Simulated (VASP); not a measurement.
# HfNb3O3 (Pm-3m) in VASP: single point with PBE

Aim: the single point of HfNb3O3 with PBE.

Program: VASP 6.6.1. These are calculated values, not measurements. Logs are shortened: lines on timing, memory, paths and dates and some standing lists are left out, and cuts for length are marked.

**1. The cell of the first run**

It takes space group Pm-3m (No. 221, cubic). Conventional cell: a = 4.432 Å, b = 4.432 Å, c = 4.432 Å, α = 90.00°, β = 90.00°, γ = 90.00°. Within 2.9 Å of Hf (site symmetry m-3m) lie 6 O at 2.22 Å. Nb (site symmetry 4/mmm) has 4 O at 2.22 Å within 2.9 Å. O (site symmetry 4/mmm) has 2 Hf at 2.22 Å and 4 Nb at 2.22 Å within 2.9 Å.

**2. Single point, PBE**

Contents of POSCAR:

```
HfNb3O3
1.0
    4.4315987642      0.0000000000      0.0000000000
    0.0000000000      4.4315987642      0.0000000000
    0.0000000000      0.0000000000      4.4315987642
Hf Nb O
1 3 3
Direct
    0.5000000000      0.5000000000      0.5000000000
    0.0000000000      0.5000000000      0.0000000000
    0.0000000000      0.0000000000      0.5000000000
    0.5000000000      0.0000000000      0.0000000000
    0.5000000000      0.0000000000      0.5000000000
    0.5000000000      0.5000000000      0.0000000000
    0.0000000000      0.5000000000      0.5000000000
```

Contents of INCAR.step1:

```
SYSTEM = HfNb3O3
PREC = Accurate ; ENCUT = 520
EDIFF = 1E-6 ; ISMEAR = 0
SIGMA = 0.1 ; LREAL = .False.
LASPH = .True. ; NELM = 100
ALGO = Normal ; ISIF = 2
LWAVE = .False. ; LCHARG = .True.
LMAXMIX = 4 ; GGA = PE
NBANDS = 42
```

Contents of KPOINTS.step1:

```
regular mesh
0
Gamma
  8 8 8
  0 0 0
```

Contents of INCAR.step2:

```
SYSTEM = HfNb3O3
PREC = Accurate ; ENCUT = 520
EDIFF = 1E-6 ; ISMEAR = -5
SIGMA = 0.1 ; LREAL = .False.
LASPH = .True. ; NELM = 100
ALGO = Normal ; ISIF = 2
LWAVE = .False. ; LCHARG = .False.
LMAXMIX = 4 ; GGA = PE
LORBIT = 10 ; NBANDS = 42
NEDOS = 2001 ; ICHARG = 11
```

Contents of KPOINTS.step2:

```
regular mesh
0
Gamma
  12 12 12
  0 0 0
```

Potentials or basis: VASP PAW PBE potentials, release 64 (Hf_pv, Nb_sv, O).

Launch:

```
cat potpaw_PBE.64/Hf_pv/POTCAR potpaw_PBE.64/Nb_sv/POTCAR potpaw_PBE.64/O/POTCAR > POTCAR
cp INCAR.step1 INCAR
cp KPOINTS.step1 KPOINTS
mpirun -np 1 vasp_std > vasp.out
cp INCAR.step2 INCAR
cp KPOINTS.step2 KPOINTS
mpirun -np 1 vasp_std > vasp.out
```

OUTCAR:

```text
SYSTEM = HfNb3O3
   PREC = Accurate
   ENCUT = 520
   EDIFF = 1E-6
   ISMEAR = -5
   LREAL = .False.
   LASPH = .True.
   NELM = 100
   ISIF = 2
   GGA = PE
   LORBIT = 10
   ICHARG = 11

 ion  position               nearest neighbor table
   1  0.500  0.500  0.500-   5 2.22   6 2.22   7 2.22   6 2.22   5 2.22   7 2.22   2 3.13   4 3.13
                             2 3.13   3 3.13   4 3.13   3 3.13   4 3.13   2 3.13   3 3.13   4 3.13
   2  0.000  0.500  0.000-   6 2.22   7 2.22   7 2.22   6 2.22   1 3.13   1 3.13   1 3.13   1 3.13

   3  0.000  0.000  0.500-   5 2.22   7 2.22   7 2.22   5 2.22   1 3.13   1 3.13   1 3.13   1 3.13

   4  0.500  0.000  0.000-   5 2.22   6 2.22   5 2.22   6 2.22   1 3.13   1 3.13   1 3.13   1 3.13

   5  0.500  0.000  0.500-   1 2.22   3 2.22   4 2.22   4 2.22   1 2.22   3 2.22
   6  0.500  0.500  0.000-   1 2.22   2 2.22   4 2.22   1 2.22   4 2.22   2 2.22
   7  0.000  0.500  0.500-   1 2.22   2 2.22   3 2.22   2 2.22   3 2.22   1 2.22

  LATTYP: Found a simple cubic cell.
 ALAT       =     4.4315987642

  Lattice vectors:

 A1 = (   4.4315987642,   0.0000000000,   0.0000000000)
 A2 = (   0.0000000000,   4.4315987642,   0.0000000000)
 A3 = (   0.0000000000,   0.0000000000,   4.4315987642)

Analysis of symmetry for initial positions (statically):
=====================================================================
 Subroutine PRICEL returns:
 Original cell was already a primitive cell.

 Routine SETGRP: Setting up the symmetry group for a
 simple cubic supercell.

 Subroutine GETGRP returns: Found 48 space group operations
 (whereof 48 operations were pure point group operations)
 out of a pool of 48 trial point group operations.

The static configuration has the point symmetry O_h .

Analysis of symmetry for dynamics (positions and initial velocities):
=====================================================================
 Subroutine PRICEL returns:
 Original cell was already a primitive cell.

 Routine SETGRP: Setting up the symmetry group for a
 simple cubic supercell.

 Subroutine GETGRP returns: Found 48 space group operations
 (whereof 48 operations were pure point group operations)
 out of a pool of 48 trial point group operations.

The dynamic configuration has the point symmetry O_h .

 Subroutine INISYM returns: Found 48 space group operations
 (whereof 48 operations are pure point group operations),
 and found     1 'primitive' translations

----------------------------------------------------------------------------------------

                                     Primitive cell

  volume of cell :      87.0325

  direct lattice vectors                    reciprocal lattice vectors
     4.431598764  0.000000000  0.000000000     0.225652198  0.000000000  0.000000000
     0.000000000  4.431598764  0.000000000     0.000000000  0.225652198  0.000000000
     0.000000000  0.000000000  4.431598764     0.000000000  0.000000000  0.225652198

  length of vectors
     4.431598764  4.431598764  4.431598764     0.225652198  0.225652198  0.225652198

  position of ions in fractional coordinates (direct lattice)
     0.500000000  0.500000000  0.500000000
     0.000000000  0.500000000  0.000000000
     0.000000000  0.000000000  0.500000000
     0.500000000  0.000000000  0.000000000
     0.500000000  0.000000000  0.500000000
     0.500000000  0.500000000  0.000000000
     0.000000000  0.500000000  0.500000000

  ion indices of the primitive-cell ions
   primitive index   ion index
                 1           1
                 2           2
                 3           3
                 4           4
                 5           5
                 6           6
                 7           7

----------------------------------------------------------------------------------------

 KPOINTS: regular mesh

Automatic generation of k-mesh.
 Grid dimensions read from file:
 generate k-points for:   12   12   12

 Generating k-lattice:

  Cartesian coordinates                     Fractional coordinates (reciprocal lattice)
     0.018804350  0.000000000  0.000000000     0.083333333  0.000000000  0.000000000
     0.000000000  0.018804350  0.000000000     0.000000000  0.083333333  0.000000000
     0.000000000  0.000000000  0.018804350     0.000000000  0.000000000  0.083333333

  Length of vectors
     0.018804350  0.018804350  0.018804350

  Shift w.r.t. Gamma in fractional coordinates (k-lattice)
     0.000000000  0.000000000  0.000000000

 TETIRR: Found    854 inequivalent tetrahedra from    10368

 Subroutine IBZKPT returns following result:
 ===========================================

 Found     84 irreducible k-points:

 Following reciprocal coordinates:
            Coordinates               Weight
  0.000000  0.000000  0.000000      1.000000
  0.083333  0.000000  0.000000      6.000000
  0.166667  0.000000  0.000000      6.000000
  0.250000  0.000000  0.000000      6.000000
  0.333333  0.000000  0.000000      6.000000
  0.416667  0.000000  0.000000      6.000000
[... 16 lines left out ...]
  0.333333  0.333333  0.000000     12.000000
  0.416667  0.333333  0.000000     24.000000
 [... further k-points ...]
   k-points           NKPTS =     84   k-points in BZ     NKDIM =     84   number of bands    NBANDS=     42
   number of dos      NEDOS =   2001   number of ions     NIONS =      7
   total plane-waves  NPLWV =  46656
   dimension x,y,z NGX =    36 NGY =   36 NGZ =   36
   dimension x,y,z NGXF=    72 NGYF=   72 NGZF=   72
   ions per type =               1   3   3
   NGX,Y,Z   is equivalent  to a cutoff of  13.50, 13.50, 13.50 a.u.
   NGXF,Y,Z  is equivalent  to a cutoff of  27.01, 27.01, 27.01 a.u.
 SYSTEM =  HfNb3O3
   PREC   = accura    normal or accurate (medium, high low for compatibility)
   ISTART =      0    job   : 0-new  1-cont  2-samecut
   ICHARG =     11    charge: 1-file 2-atom 10-const
   ISPIN  =      1    spin polarized calculation?
   LNONCOLLINEAR =      F non collinear calculations
   LSORBIT =      F    spin-orbit coupling
   LASPH  =      T    aspherical Exc in radial PAW
   ENCUT  =  520.0 eV  38.22 Ry    6.18 a.u.   8.24  8.24  8.24*2*pi/ulx,y,z
   NELM   =    100;   NELMIN=  2; NELMDL=  0     # of ELM steps
   EDIFF  = 0.1E-05   stopping-criterion for ELM
   LREAL  =      F    real-space projection
   EDIFFG = 0.1E-04   stopping-criterion for IOM
   NSW    =      0    number of steps for IOM
   IBRION =     -1    ionic relax: 0-MD 1-quasi-New 2-CG
   NFREE  =      0    steps in history (QN), initial steepest desc. (CG)
   ISIF   =      2    stress and relaxation
   ISYM   =      2    0-nonsym 1-usesym 2-fastsym
   POTIM  = 0.5000    time-step for ionic-motion
   TEBEG  =    0.0;   TEEND  =   0.0 temperature during run
   PSTRESS=    0.0 pullay stress
   NELECT =      67.0000    total number of electrons
   NUPDOWN=      -1.0000    fix difference up-down
   EMIN   =  10.00;   EMAX   =-10.00  energy-range for DOS
   EFERMI =   0.00;   METHOD = LEGACY
   ISMEAR =    -5;   SIGMA  =   0.10  broadening in eV -4-tet -1-fermi 0-gaus
   EFERMI_NEDOS =   21; number of points for ismear=-14 and -15
   IALGO  =     38    algorithm
   IMIX   =      4    mixing-type and parameters
     AMIX     =   0.40;   BMIX     =  1.00
     AMIX_MAG =   1.60;   BMIX_MAG =  1.00
  volume/ion in A,a.u.               =      12.43        83.90
  Fermi-wavevector in a.u.,A,eV,Ry     =   1.500396  2.835338 30.629289  2.251189
  Thomas-Fermi vector in A             =   2.611902
   LORBIT       =     10    0 simple, 1 ext, 2 COOP (PROOUT), +10 PAW based schemes
   GGA     = PE    functional components
   LHFCALC =     F    Hartree Fock is set to
   AEXX    =    0.0000 exact exchange contribution
   IVDW    =     0    specifies the selected vdW correction
   LEPSILON=     F    determine dielectric tensor
   LRPA    =     F    only Hartree local field effects (RPA)
 non-spin polarized calculation
 Fermi weights with tetrahedron method with Bloechl corrections
  energy-cutoff  :      520.00
  volume of cell :       87.03
 maximum number of plane-waves:      2367
 NGX is ok and might be reduce to    36

 number of electron      66.9999981 magnetization

 Free energy of the ion-electron system (eV)
  ---------------------------------------------------
  ext. energy  EPLUGINS =         0.00000000
  ---------------------------------------------------
  free energy    TOTEN  =       -66.31843577 eV

  energy without entropy =      -66.31843577  energy(sigma->0) =      -66.31843577

 E-fermi :  11.4428     XC(G=0): -12.7461

 val. band max:       11.4734754023   @ k =   0.5000   0.5000   0.2500
 cond. band min:      11.3992540513   @ k =   0.3333   0.3333   0.3333
 fundamental gap:     -0.0742213510
 Fermi energy:        11.4427546720

 k-point     1 :       0.0000    0.0000    0.0000
  band No.  band energies     occupation
      1     -44.2457      2.00000
      2     -44.1319      2.00000
      3     -44.1319      2.00000
      4     -21.0916      2.00000
      5     -21.0916      2.00000
      6     -21.0916      2.00000
[... 34 lines left out ...]
     41      14.8828      0.00000
     42      14.9241      0.00000

 k-point     2 :       0.0833    0.0000    0.0000
  band No.  band energies     occupation
      1     -44.2440      2.00000
      2     -44.1336      2.00000
      3     -44.1318      2.00000
      4     -21.0869      2.00000
      5     -21.0856      2.00000
      6     -21.0856      2.00000
[... 34 lines left out ...]
     41      14.6166      0.00000
     42      14.6580      0.00000

 k-point     3 :       0.1667    0.0000    0.0000
  band No.  band energies     occupation
      1     -44.2390      2.00000
      2     -44.1386      2.00000
      3     -44.1317      2.00000
      4     -21.0730      2.00000
      5     -21.0686      2.00000
      6     -21.0686      2.00000
[... 34 lines left out ...]
     41      13.9456      0.00000
     42      14.3975      0.00000

 k-point     4 :       0.2500    0.0000    0.0000
  band No.  band energies     occupation
      1     -44.2312      2.00000
      2     -44.1464      2.00000
      3     -44.1315      2.00000
      4     -21.0506      2.00000
      5     -21.0436      2.00000
      6     -21.0436      2.00000
[... 844 lines left out ...]
     41      13.8537      0.00000
     42      14.0584      0.00000

 k-point    23 :       0.3333    0.3333    0.0000
  band No.  band energies     occupation
      1     -44.2014      2.00000
      2     -44.1599      2.00000
      3     -44.1465      2.00000
      4     -21.1541      2.00000
      5     -21.0836      2.00000
      6     -20.9463      2.00000
[... 34 lines left out ...]
     41      13.9510      0.00000
     42      14.0020      0.00000

 k-point    24 :       0.4167    0.3333    0.0000
  band No.  band energies     occupation
      1     -44.1929      2.00000
      2     -44.1654      2.00000
      3     -44.1492      2.00000
      4     -21.1602      2.00000
      5     -21.1215      2.00000
      6     -20.9258      2.00000
[... 34 lines left out ...]
     41      13.6589      0.00000
     42      13.9070      0.00000

 [... further k-points ...]

------------------------ aborting loop because EDIFF is reached ----------------------------------------

  FORCE on cell =-STRESS in cart. coord.  units (eV):
  Direction    XX          YY          ZZ          XY          YZ          ZX
  --------------------------------------------------------------------------------------
  -------------------------------------------------------------------------------------
  Total       -0.5887980     -0.5887980     -0.5887980     -0.0000000      0.0000000     -0.0000000
  in kB      -10.8391602    -10.8391602    -10.8391602     -0.0000000      0.0000000     -0.0000000
  external PRESSURE =     -10.8391602 kB  Pullay stress =       0.0000000 kB

 VOLUME and BASIS-vectors are now :
 -----------------------------------------------------------------------------
  energy-cutoff  :      520.00
  volume of cell :       87.03
      direct lattice vectors                 reciprocal lattice vectors
     4.431598764  0.000000000  0.000000000     0.225652198  0.000000000  0.000000000
     0.000000000  4.431598764  0.000000000     0.000000000  0.225652198  0.000000000
     0.000000000  0.000000000  4.431598764     0.000000000  0.000000000  0.225652198

 POSITION                                       TOTAL-FORCE (eV/Angst)
 -----------------------------------------------------------------------------------
      2.21580      2.21580      2.21580         0.000000      0.000000      0.000000
      0.00000      2.21580      0.00000         0.000000      0.000000      0.000000
      0.00000      0.00000      2.21580         0.000000      0.000000      0.000000
      2.21580      0.00000      0.00000         0.000000      0.000000      0.000000
      2.21580      0.00000      2.21580         0.000000      0.000000      0.000000
      2.21580      2.21580      0.00000         0.000000      0.000000      0.000000
      0.00000      2.21580      2.21580         0.000000      0.000000      0.000000
 -----------------------------------------------------------------------------------
    total drift:                                0.000000      0.000000     -0.000000

  FREE ENERGIE OF THE ION-ELECTRON SYSTEM (eV)
  ---------------------------------------------------
  free  energy   TOTEN  =       -66.3184357682 eV

  energy  without entropy=      -66.3184357682  energy(sigma->0) =      -66.31843577

 total charge

# of ion       s       p       d       tot
------------------------------------------
    1        0.243   6.449   1.775   8.467
    2        2.140   6.001   2.499  10.641
    3        2.140   6.001   2.499  10.641
    4        2.140   6.001   2.499  10.641
    5        1.548   3.512   0.000   5.059
    6        1.548   3.512   0.000   5.059
    7        1.548   3.512   0.000   5.059
--------------------------------------------------
tot         11.305  34.989   9.273  55.567
```

Wall time 6.1 min (1 thread of Intel Xeon Platinum 8488C (Sapphire Rapids), shared host); peak memory 0.38 GiB.

Results:

- Valence electrons inside the program's atomic spheres: Hf 8.47; Nb 10.64; O 5.06

Caveat: spin-orbit coupling is left out, which moves the levels of the heavy elements; an odd number of electrons without spin polarisation forces a metal; a magnetic or distorted state may lie lower.
